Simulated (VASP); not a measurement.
# In16P15 (a cell with a defect) in VASP: further runs

The runs below take In16P15 (a cell with a defect) through single point, with r2SCAN.

Program: VASP 6.6.1. These are calculated values, not measurements. Logs are shortened: lines on timing, memory, paths and dates and some standing lists are left out, and cuts for length are marked.

**1. The cell of the first run**

The cell holds a defect, 31 atoms: a = 10.232 Å, b = 10.232 Å, c = 10.232 Å, α = 109.47°, β = 109.47°, γ = 109.47°.

**2. Single point, r2SCAN**

POSCAR reads:

```
In16P15
1.0
   -5.9074922161      5.9074922161     -5.9074922161
    5.9074922161      5.9074922161      5.9074922161
    5.9074922161     -5.9074922161     -5.9074922161
In P
16 15
Direct
    0.0007232717      0.0023232661      0.0004112836
    0.0005283623      0.2509469385      0.7519185000
   -0.0008260880      0.5016312144      0.4997404558
   -0.0006221802      0.7505223256      0.2514252701
    0.2479862040     -0.0007260689      0.7486065779
    0.2510525066      0.2497856016      0.4997892639
    0.2634770271      0.5138776009      0.2631810880
    0.2511250562      0.7504534871     -0.0005164726
    0.5000415993     -0.0128874866      0.4997406513
    0.5000724206      0.2500204359      0.2514437138
    0.5000675264      0.5017646412     -0.0004260545
    0.5000859816      0.7504935813      0.7389634662
    0.7487943056     -0.0007876583      0.2482987520
    0.7517534677      0.2512062752      0.0005382932
    0.7488837161      0.4986082463      0.7485960550
    0.7353566699      0.7504433513      0.4997501679
   -0.0051198459     -0.0020064714      0.7474547156
   -0.0000375410      0.2505412786      0.5000950202
    0.0048603214      0.5030961078      0.2525266354
   -0.0000826243      0.7504866092      0.0000873026
    0.2522656221     -0.0020788440      0.4999831297
    0.2525685770      0.2552663105      0.2525265588
    0.2525485562      0.5030207691      0.0045888301
    0.2517244255      0.7504495330      0.7473541840
    0.4999826918     -0.0020687100      0.2520002334
    0.4998740928      0.2504073852      0.0000308133
    0.5000121899      0.5021922025      0.7474013449
    0.7483037836     -0.0012136786     -0.0042832118
    0.7477743581      0.2456605270      0.7477675562
    0.7473853560      0.5029400032      0.4999637816
    0.7473981920      0.7504842896      0.2522745680
```

INCAR.step1 reads:

```
SYSTEM = In16P15
  PREC = Accurate
  ENCUT = 440
  ISMEAR = -1
  SIGMA = 0.01
  LREAL = Auto
  LASPH = .TRUE.
  NELM = 120
  NBANDS = 162
  NELECT = 282.0
  GGA = PE
  ALGO = Normal
  EDIFF = 1E-5
  LWAVE = .TRUE.
  LCHARG = .FALSE.
  GGA_COMPAT = .FALSE.
```

INCAR.step2 reads:

```
SYSTEM = In16P15
  PREC = Accurate
  ENCUT = 440
  EDIFF = 1E-6
  ISMEAR = -1
  SIGMA = 0.01
  LREAL = Auto
  LASPH = .TRUE.
  NELM = 120
  ALGO = Normal
  ISIF = 2
  LWAVE = .FALSE.
  LCHARG = .FALSE.
  METAGGA = R2SCAN
  LMIXTAU = .TRUE.
  NBANDS = 162
  NELECT = 282.0
  ISTART = 1
  GGA_COMPAT = .FALSE.
```

KPOINTS reads:

```
Automatic mesh
0
Gamma
  1 1 1
  0.25 0.25 0.25
```

Potentials or basis: VASP PAW PBE potentials, release 64 (In_d, P).

Command:

```console
> cat potpaw_PBE.64/In_d/POTCAR potpaw_PBE.64/P/POTCAR > POTCAR
> cp INCAR.step1 INCAR
> mpirun -np 1 vasp_std > vasp.out
> cp INCAR.step2 INCAR
> mpirun -np 1 vasp_std > vasp.out
```

OUTCAR:

```text
SYSTEM = In16P15
   PREC = Accurate
   ENCUT = 440
   EDIFF = 1E-6
   ISMEAR = -1
   LREAL = Auto
   LASPH = .TRUE.
   NELM = 120
   ISIF = 2
   METAGGA = R2SCAN
   NELECT = 282.0
   ISTART = 1

 ion  position               nearest neighbor table
   1  0.001  0.002  0.000-  17 2.55  28 2.56  20 2.57  22 2.58
   2  0.001  0.251  0.752-  17 2.55  29 2.55  18 2.57  23 2.58
   3  0.999  0.502  0.500-  19 2.55  24 2.55  18 2.57  30 2.58
   4  0.999  0.751  0.251-  21 2.55  19 2.55  20 2.57  31 2.58
   5  0.248  0.999  0.749-  21 2.55  24 2.55  26 2.57  17 2.58
   6  0.251  0.250  0.500-  22 2.55  27 2.55  18 2.57  21 2.58
   7  0.263  0.514  0.263-  23 2.57  22 2.57  19 2.58  16 3.94   9 3.95  12 3.97
   8  0.251  0.750  0.999-  23 2.55  25 2.55  20 2.57  24 2.58
   9  0.500  0.987  0.500-  25 2.57  29 2.57  21 2.58  16 3.94   7 3.95  12 3.98
  10  0.500  0.250  0.251-  30 2.55  22 2.55  26 2.57  25 2.58
  11  0.500  0.502  1.000-  31 2.55  23 2.55  26 2.57  27 2.58
  12  0.500  0.750  0.739-  28 2.57  27 2.57  24 2.57  16 3.96   7 3.97   9 3.98
  13  0.749  0.999  0.248-  31 2.55  25 2.55  18 2.57  28 2.58
  14  0.752  0.251  0.001-  29 2.55  28 2.55  26 2.57  19 2.58
  15  0.749  0.499  0.749-  30 2.55  27 2.55  20 2.57  29 2.58
  16  0.735  0.750  0.500-  31 2.58  30 2.58  17 2.58   7 3.94   9 3.94  12 3.96
  17  0.995  0.998  0.747-   1 2.55   2 2.55  16 2.58   5 2.58
  18  1.000  0.251  0.500-  13 2.57   6 2.57   3 2.57   2 2.57
  19  0.005  0.503  0.253-   3 2.55   4 2.55   7 2.58  14 2.58
  20  1.000  0.750  0.000-   8 2.57   1 2.57  15 2.57   4 2.57
  21  0.252  0.998  0.500-   5 2.55   4 2.55   9 2.58   6 2.58
  22  0.253  0.255  0.253-   6 2.55  10 2.55   7 2.57   1 2.58
  23  0.253  0.503  0.005-  11 2.55   8 2.55   7 2.57   2 2.58
  24  0.252  0.750  0.747-   5 2.55   3 2.55  12 2.57   8 2.58
  25  0.500  0.998  0.252-   8 2.55  13 2.55   9 2.57  10 2.58
  26  0.500  0.250  0.000-  14 2.57  11 2.57  10 2.57   5 2.57
  27  0.500  0.502  0.747-   6 2.55  15 2.55  12 2.57  11 2.58
  28  0.748  0.999  0.996-  14 2.55   1 2.56  12 2.57  13 2.58
  29  0.748  0.246  0.748-  14 2.55   2 2.55   9 2.57  15 2.58
  30  0.747  0.503  0.500-  15 2.55  10 2.55  16 2.58   3 2.58
  31  0.747  0.750  0.252-  11 2.55  13 2.55  16 2.58   4 2.58

  LATTYP: Found a body centered cubic cell.
 ALAT       =    11.8149844322

  Lattice vectors:

 A1 = (  -5.9074922161,   5.9074922161,  -5.9074922161)
 A2 = (   5.9074922161,   5.9074922161,   5.9074922161)
 A3 = (   5.9074922161,  -5.9074922161,  -5.9074922161)

Analysis of symmetry for initial positions (statically):
=====================================================================
 Subroutine PRICEL returns:
 Original cell was already a primitive cell.

 Routine SETGRP: Setting up the symmetry group for a
 body centered cubic supercell.

 Subroutine GETGRP returns: Found  1 space group operations
 (whereof  1 operations were pure point group operations)
 out of a pool of 48 trial point group operations.

The static configuration has the point symmetry C_1 .

Analysis of symmetry for dynamics (positions and initial velocities):
=====================================================================
 Subroutine PRICEL returns:
 Original cell was already a primitive cell.

 Routine SETGRP: Setting up the symmetry group for a
 body centered cubic supercell.

 Subroutine GETGRP returns: Found  1 space group operations
 (whereof  1 operations were pure point group operations)
 out of a pool of 48 trial point group operations.

The dynamic configuration has the point symmetry C_1 .

 Subroutine INISYM returns: Found  1 space group operations
 (whereof  1 operations are pure point group operations),
 and found     1 'primitive' translations

----------------------------------------------------------------------------------------

                                     Primitive cell

  volume of cell :     824.6496

  direct lattice vectors                    reciprocal lattice vectors
    -5.907492216  5.907492216 -5.907492216     0.000000000  0.084638283 -0.084638283
     5.907492216  5.907492216  5.907492216     0.084638283  0.084638283  0.000000000
     5.907492216 -5.907492216 -5.907492216     0.084638283  0.000000000 -0.084638283

  length of vectors
    10.232076664 10.232076664 10.232076664     0.119696608  0.119696608  0.119696608

  position of ions in fractional coordinates (direct lattice)
     0.000723272  0.002323266  0.000411284
     0.000528362  0.250946939  0.751918500
     0.999173912  0.501631214  0.499740456
     0.999377820  0.750522326  0.251425270
     0.247986204  0.999273931  0.748606578
     0.251052507  0.249785602  0.499789264
[... 23 lines left out ...]
     0.747385356  0.502940003  0.499963782
     0.747398192  0.750484290  0.252274568

  ion indices of the primitive-cell ions
   primitive index   ion index
                 1           1
                 2           2
                 3           3
                 4           4
                 5           5
                 6           6
[... 23 lines left out ...]
                30          30
                31          31

----------------------------------------------------------------------------------------

 KPOINTS: Automatic mesh

Automatic generation of k-mesh.
 Grid dimensions read from file:
 generate k-points for:    1    1    1

 Generating k-lattice:

  Cartesian coordinates                     Fractional coordinates (reciprocal lattice)
     0.000000000  0.084638283 -0.084638283     1.000000000  0.000000000  0.000000000
     0.084638283  0.084638283  0.000000000     0.000000000  1.000000000  0.000000000
     0.084638283  0.000000000 -0.084638283     0.000000000  0.000000000  1.000000000

  Length of vectors
     0.119696608  0.119696608  0.119696608

  Shift w.r.t. Gamma in fractional coordinates (k-lattice)
     0.250000000  0.250000000  0.250000000

 Subroutine IBZKPT returns following result:
 ===========================================

 Found      1 irreducible k-points:

 Following reciprocal coordinates:
            Coordinates               Weight
  0.250000  0.250000  0.250000      2.000000
   k-points           NKPTS =      1   k-points in BZ     NKDIM =      1   number of bands    NBANDS=    162
   number of dos      NEDOS =    301   number of ions     NIONS =     31
   total plane-waves  NPLWV = 343000
   dimension x,y,z NGX =    70 NGY =   70 NGZ =   70
   dimension x,y,z NGXF=   140 NGYF=  140 NGZF=  140
   ions per type =              16  15
   NGX,Y,Z   is equivalent  to a cutoff of  11.37, 11.37, 11.37 a.u.
   NGXF,Y,Z  is equivalent  to a cutoff of  22.75, 22.75, 22.75 a.u.
 SYSTEM =  In16P15
   PREC   = accura    normal or accurate (medium, high low for compatibility)
   ISTART =      1    job   : 0-new  1-cont  2-samecut
   ICHARG =      0    charge: 1-file 2-atom 10-const
   ISPIN  =      1    spin polarized calculation?
   LNONCOLLINEAR =      F non collinear calculations
   LSORBIT =      F    spin-orbit coupling
   LASPH  =      T    aspherical Exc in radial PAW
   ENCUT  =  440.0 eV  32.34 Ry    5.69 a.u.  17.50 17.50 17.50*2*pi/ulx,y,z
   NELM   =    120;   NELMIN=  2; NELMDL=  0     # of ELM steps
   EDIFF  = 0.1E-05   stopping-criterion for ELM
   LREAL  =      T    real-space projection
   EDIFFG = 0.1E-04   stopping-criterion for IOM
   NSW    =      0    number of steps for IOM
   IBRION =     -1    ionic relax: 0-MD 1-quasi-New 2-CG
   NFREE  =      0    steps in history (QN), initial steepest desc. (CG)
   ISIF   =      2    stress and relaxation
   ISYM   =      2    0-nonsym 1-usesym 2-fastsym
   POTIM  = 0.5000    time-step for ionic-motion
   TEBEG  =    0.0;   TEEND  =   0.0 temperature during run
   PSTRESS=    0.0 pullay stress
   NELECT =     282.0000    total number of electrons
   NUPDOWN=      -1.0000    fix difference up-down
   EMIN   =  10.00;   EMAX   =-10.00  energy-range for DOS
   EFERMI =   0.00;   METHOD = LEGACY
   ISMEAR =    -1;   SIGMA  =   0.01  broadening in eV -4-tet -1-fermi 0-gaus
   EFERMI_NEDOS =   21; number of points for ismear=-14 and -15
   IALGO  =     38    algorithm
   IMIX   =      4    mixing-type and parameters
     AMIX     =   0.40;   BMIX     =  1.00
     AMIX_MAG =   1.60;   BMIX_MAG =  1.00
  volume/ion in A,a.u.               =      26.60       179.52
  Fermi-wavevector in a.u.,A,eV,Ry     =   1.144813  2.163384 17.831765  1.310598
  Thomas-Fermi vector in A             =   2.281504
   LORBIT       =      0    0 simple, 1 ext, 2 COOP (PROOUT), +10 PAW based schemes
   METAGGA = R2SCAN    functional components
   LHFCALC =     F    Hartree Fock is set to
   AEXX    =    0.0000 exact exchange contribution
   IVDW    =     0    specifies the selected vdW correction
   LEPSILON=     F    determine dielectric tensor
   LRPA    =     F    only Hartree local field effects (RPA)
 non-spin polarized calculation
  energy-cutoff  :      440.00
  volume of cell :      824.65
 maximum number of plane-waves:     17292
 NGX is ok and might be reduce to    70
   NGX = 35   NGY = 35   NGZ = 35

 number of electron     282.0000064 magnetization

 Free energy of the ion-electron system (eV)
  ---------------------------------------------------
  ext. energy  EPLUGINS =         0.00000000
  ---------------------------------------------------
  free energy    TOTEN  =      -509.46534682 eV

  energy without entropy =     -509.46534682  energy(sigma->0) =     -509.46534682

 E-fermi :   4.3045     XC(G=0):  -9.6317

 val. band max:        4.0408000188   @ k =   0.2500   0.2500   0.2500
 cond. band min:       5.9515670319   @ k =   0.2500   0.2500   0.2500
 fundamental gap:      1.9107670130
 Fermi energy:         4.3045443426

 k-point     1 :       0.2500    0.2500    0.2500
  band No.  band energies     occupation
      1     -10.3247      2.00000
      2     -10.3244      2.00000
      3     -10.3084      2.00000
      4     -10.3068      2.00000
      5     -10.3028      2.00000
      6     -10.2973      2.00000
[... 145 lines left out ...]
    152       7.4634      0.00000
    153       7.4655      0.00000
 [bands above 153 left out]

------------------------ aborting loop because EDIFF is reached ----------------------------------------

  FORCE on cell =-STRESS in cart. coord.  units (eV):
  Direction    XX          YY          ZZ          XY          YZ          ZX
  --------------------------------------------------------------------------------------
  -------------------------------------------------------------------------------------
  Total      -15.6654993    -15.6644108    -15.6639060     -0.0280302      0.0939872     -0.0841754
  in kB      -30.4358447    -30.4337299    -30.4327490     -0.0544588      0.1826037     -0.1635410
  external PRESSURE =     -30.4341079 kB  Pullay stress =       0.0000000 kB

 VOLUME and BASIS-vectors are now :
 -----------------------------------------------------------------------------
  energy-cutoff  :      440.00
  volume of cell :      824.65
      direct lattice vectors                 reciprocal lattice vectors
    -5.907492216  5.907492216 -5.907492216     0.000000000  0.084638283 -0.084638283
     5.907492216  5.907492216  5.907492216     0.084638283  0.084638283  0.000000000
     5.907492216 -5.907492216 -5.907492216     0.084638283  0.000000000 -0.084638283

 POSITION                                       TOTAL-FORCE (eV/Angst)
 -----------------------------------------------------------------------------------
      0.01188      0.01557      0.00702         0.001088      0.000287      0.012989
      5.92130     -2.95636     -2.96261        -0.002897     -0.011480      0.002197
      0.01298      5.91378     -5.89144         0.001283      0.012949      0.000748
      0.01518      8.85223     -2.95540        -0.002656      0.001460     -0.012418
      8.86061      2.94579      0.01584        -0.011259      0.001861     -0.001878
      2.94502      0.00620     -2.95999         0.001034      0.010349      0.000711
[... 23 lines left out ...]
      1.50947      4.43276     -4.39759         0.017910     -0.019183      0.018919
      1.50854      7.35842     -1.47208         0.016225     -0.016296      0.016230
 -----------------------------------------------------------------------------------
    total drift:                                0.001116      0.005011      0.000299

  FREE ENERGIE OF THE ION-ELECTRON SYSTEM (eV)
  ---------------------------------------------------
  free  energy   TOTEN  =      -509.4653468152 eV

  energy  without entropy=     -509.4653468152  energy(sigma->0) =     -509.46534682
```

It took 45 min on 1 thread of Intel Xeon 8259CL, shared host; peak memory 0.84 GiB.

Results:

| Quantity | Value |
| --- | --- |
| Free energy | -509.4653 eV |
| Largest force | 0.187 eV/Å |

Forces in eV/Å, atoms in the order of the input:
```
In   0.001  0.000  0.013
In  -0.003 -0.011  0.002
In   0.001  0.013  0.001
In  -0.003  0.001 -0.012
In  -0.011  0.002 -0.002
In   0.001  0.010  0.001
In  -0.106 -0.105  0.105
In   0.002 -0.002 -0.011
In   0.108  0.109  0.107
In   0.011  0.002  0.002
In   0.012  0.000  0.000
In   0.104 -0.105 -0.104
In   0.003 -0.012 -0.003
In  -0.012 -0.002  0.001
In   0.002  0.002  0.011
In  -0.108  0.109 -0.108
P    0.017 -0.016  0.016
P   -0.001 -0.001 -0.001
P    0.016  0.016 -0.016
P   -0.002 -0.001 -0.001
P   -0.019 -0.015 -0.017
P    0.018  0.018 -0.017
P    0.016  0.015 -0.015
P   -0.017  0.017  0.011
P   -0.015 -0.020 -0.019
P   -0.001  0.001  0.000
P   -0.014  0.017  0.018
P   -0.018  0.012  0.017
P   -0.019 -0.018 -0.013
P    0.018 -0.019  0.019
P    0.016 -0.016  0.016
```

Levels at points of the mesh, in eV from the Fermi level:
| k point | band 139 | band 140 | band 141 | band 142 | band 143 | band 144 |
| --- | --- | --- | --- | --- | --- | --- |
| (0.25, 0.25, 0.25) | -0.27 | -0.26 | -0.26 | 1.65 | 1.65 | 1.66 |

Caveat: the k points lie up to 0.75 Å⁻¹ apart; the cell carries a net charge on a neutralising background, which shifts energy and pressure; the cell is charged against a uniform background, so pressure and absolute levels hang on convention; the PAW data sets were made with another functional, which shifts forces and pressure a little; spin-orbit coupling is left out, which moves the levels of the heavy elements.

**3. Single point, r2SCAN**

POSCAR reads:

```
In16P15
1.0
   -5.9074922161      5.9074922161     -5.9074922161
    5.9074922161      5.9074922161      5.9074922161
    5.9074922161     -5.9074922161     -5.9074922161
In P
16 15
Direct
   -0.0015754949     -0.0058348977     -0.0009299324
   -0.0016456308      0.2482789332      0.7452533576
   -0.0024546560      0.4942295263      0.4992880749
   -0.0024353660      0.7479451136      0.2451096864
    0.2516156438      0.0021267448      0.7534182544
    0.2439709877      0.2476960841      0.4992862437
    0.1982429970      0.4479575819      0.1989539120
    0.2438082648      0.7479982960     -0.0013261940
    0.4983888290      0.0483940868      0.4991001175
    0.4985015499      0.2482779412      0.2452122751
    0.4983547976      0.4942355934     -0.0007017585
    0.4983547901      0.7481315586      0.7995162274
    0.7523005113      0.0022430289      0.2533755623
    0.7443820997      0.2486520229     -0.0002576834
    0.7525988911      0.5021054749      0.7532450699
    0.7978298253      0.7479819840      0.4991604668
    0.0016207549      0.0037684522      0.7546340723
   -0.0017594182      0.2484485452      0.4992373306
   -0.0052207025      0.5000960727      0.2512884878
   -0.0017734622      0.7482553958     -0.0004871477
    0.2426993085     -0.0039389892      0.4992937287
    0.2500745263      0.2442448538      0.2511584304
    0.2500178008      0.4999914538     -0.0048098071
    0.2426663051      0.7481337240      0.7472279088
    0.4979841156     -0.0037158299      0.2432178672
    0.4979786380      0.2480044190     -0.0010500643
    0.4983195273      0.4923675552      0.7473669557
    0.7540403685      0.0039717480      0.0032693284
    0.7538817180      0.2520019773      0.7550451301
    0.7461110631      0.4924782691      0.4992477655
    0.7462433655      0.7482679135      0.2436722127
```

INCAR.step1 reads:

```
PREC = Accurate
ENCUT = 440
ISMEAR = -1
SIGMA = 0.01
LREAL = Auto
LASPH = True
NELM = 120
NELECT = 280.0
NBANDS = 162
GGA = PE
ALGO = Normal
EDIFF = 1E-5
LWAVE = True
LCHARG = False
GGA_COMPAT = False
```

INCAR.step2 reads:

```
PREC = Accurate
ENCUT = 440
EDIFF = 1E-6
ISMEAR = -1
SIGMA = 0.01
LREAL = Auto
LASPH = True
NELM = 120
ALGO = Normal
ISIF = 2
LWAVE = False
LCHARG = False
METAGGA = R2SCAN
LMIXTAU = True
NELECT = 280.0
NBANDS = 162
ISTART = 1
GGA_COMPAT = False
```

KPOINTS is that of step 2.

Potentials or basis: VASP PAW PBE potentials, release 64 (In_d, P).

Command:

```console
> cat potpaw_PBE.64/In_d/POTCAR potpaw_PBE.64/P/POTCAR > POTCAR
> cp INCAR.step1 INCAR
> mpirun -np 1 vasp_std > vasp.out
> cp INCAR.step2 INCAR
> mpirun -np 1 vasp_std > vasp.out
```

It took 27 min on 1 thread of Intel Xeon 8259CL, shared host; peak memory 0.83 GiB.

The run converged. Its results:

| Item | Value |
| --- | --- |
| Free energy | -519.1300 eV |
| Largest force | 0.072 eV/Å |

Forces in eV/Å, atoms in the order of the input:
```
In   0.012 -0.027 -0.030
In  -0.003  0.030  0.031
In  -0.034  0.002 -0.030
In  -0.013  0.029 -0.007
In  -0.006  0.031 -0.013
In   0.009 -0.012  0.007
In  -0.039 -0.043  0.032
In   0.017 -0.008  0.014
In   0.042  0.032  0.041
In  -0.030 -0.013  0.035
In  -0.039 -0.014  0.004
In   0.034 -0.031 -0.045
In   0.020  0.037  0.006
In   0.005 -0.015  0.005
In   0.038 -0.012 -0.029
In  -0.039  0.049 -0.036
P   -0.056 -0.024  0.011
P    0.001 -0.016 -0.005
P   -0.035  0.006 -0.003
P   -0.013  0.005  0.014
P   -0.006  0.039  0.000
P    0.008  0.024  0.051
P    0.019 -0.052 -0.022
P   -0.006  0.002 -0.039
P    0.050 -0.012 -0.026
P    0.020  0.003 -0.008
P    0.051  0.016  0.015
P   -0.020 -0.050  0.018
P   -0.022 -0.006  0.047
P    0.019  0.059  0.019
P    0.016 -0.030 -0.055
```

Levels at points of the mesh, in eV from the Fermi level:
| k point | band 137 | band 138 | band 139 | band 140 | band 141 | band 142 | band 143 | band 144 |
| --- | --- | --- | --- | --- | --- | --- | --- | --- |
| (0.25, 0.25, 0.25) | -0.31 | -0.27 | -0.27 | -0.26 | 1.34 | 2.30 | 2.30 | 2.31 |

Caveat: the k points lie up to 0.75 Å⁻¹ apart; the cell carries a net charge on a neutralising background, which shifts energy and pressure; the cell is charged against a uniform background, so pressure and absolute levels hang on convention; the PAW data sets were made with another functional, which shifts forces and pressure a little; spin-orbit coupling is left out, which moves the levels of the heavy elements.
